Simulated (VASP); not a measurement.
# Na2Te in VASP 6.6.1, single-point calculation

INCAR

```
ISMEAR = -1
EDIFF = 1E-7
ISIF = 2
LCHARG = .FALSE.
PREC = Accurate
IBRION = -1
GGA = AM
NBANDS = 50
LASPH = .TRUE.
NELM = 92
LREAL = .FALSE.
NSW = 0
LWAVE = .FALSE.
SIGMA = 0.02
ENCUT = 520
```

KPOINTS

```
KPOINTS created by Atomic Simulation Environment
0
Gamma
6 6 6
0 0 0
```

POSCAR

```
Na Te
 1.0000000000000000
     0.0000000000000000    3.6390756048993977    3.6390756048993977
     3.6390756048993977   -0.0000000000000000    3.6390756048993977
     3.6390756048993977    3.6390756048993977   -0.0000000000000000
 Na  Te
   2   1
Cartesian
  1.8195378024496993  1.8195378024496993  1.8195378024496993
  5.4586134073490982  5.4586134073490982  5.4586134073490982
 -0.0000000000000000 -0.0000000000000000 -0.0000000000000000
```

The recommended PBE PAW datasets give the neutral cell 20 valence electrons.

Command

```
mpirun -np 1 vasp_std
```

Task: Predict the outcome of this run.

Result: It converged. Results: gap between bands v and c on the k mesh 2.13 eV; least direct gap on the k mesh 2.13 eV; pressure 0.3 GPa. Band v is the last that the valence electrons fill when counted band by band, and c is the next.

OSZICAR

```
N       E                     dE             d eps       ncg     rms          rms(c)
DAV:   1     0.192942959007E+03    0.19294E+03   -0.72736E+03  1616   0.376E+02
DAV:   2     0.106914202977E+02   -0.18225E+03   -0.16661E+03  1624   0.154E+02
DAV:   3    -0.835137266988E+01   -0.19043E+02   -0.18651E+02  1902   0.452E+01
DAV:   4    -0.883232420499E+01   -0.48095E+00   -0.48004E+00  1984   0.728E+00
DAV:   5    -0.883958206920E+01   -0.72579E-02   -0.72564E-02  1888   0.875E-01    0.237E+00
DAV:   6    -0.852698369392E+01    0.31260E+00   -0.17047E-01  2114   0.122E+00    0.149E+00
DAV:   7    -0.848951469056E+01    0.37469E-01   -0.12639E-01  2208   0.763E-01    0.696E-01
DAV:   8    -0.850463846511E+01   -0.15124E-01   -0.14160E-02  1772   0.365E-01    0.214E-01
DAV:   9    -0.850591628343E+01   -0.12778E-02   -0.57435E-04  1936   0.779E-02    0.796E-02
DAV:  10    -0.850634946946E+01   -0.43319E-03   -0.24426E-04  1732   0.622E-02    0.561E-02
DAV:  11    -0.850664679931E+01   -0.29733E-03   -0.22719E-04  1802   0.324E-02    0.141E-02
DAV:  12    -0.850666060570E+01   -0.13806E-04   -0.17781E-05  1908   0.867E-03    0.605E-03
DAV:  13    -0.850666599799E+01   -0.53923E-05   -0.52812E-06  1784   0.429E-03    0.254E-03
DAV:  14    -0.850666649718E+01   -0.49919E-06   -0.60091E-07  1918   0.178E-03    0.737E-04
DAV:  15    -0.850666653304E+01   -0.35852E-07   -0.39471E-08  1784   0.342E-04
   1 F= -.85066665E+01 E0= -.85066665E+01  d E =-.424490E-13
```

On sound settings PBE gives a gap of 2.08 eV on its mesh and a pressure of 0.5 GPa for the intended cell.

Cost: the VASP run behind this (3 atoms in its input) took 68 s (wall time) on one MPI rank of Intel Xeon Platinum 8488C. The host was shared, so the time is rough.
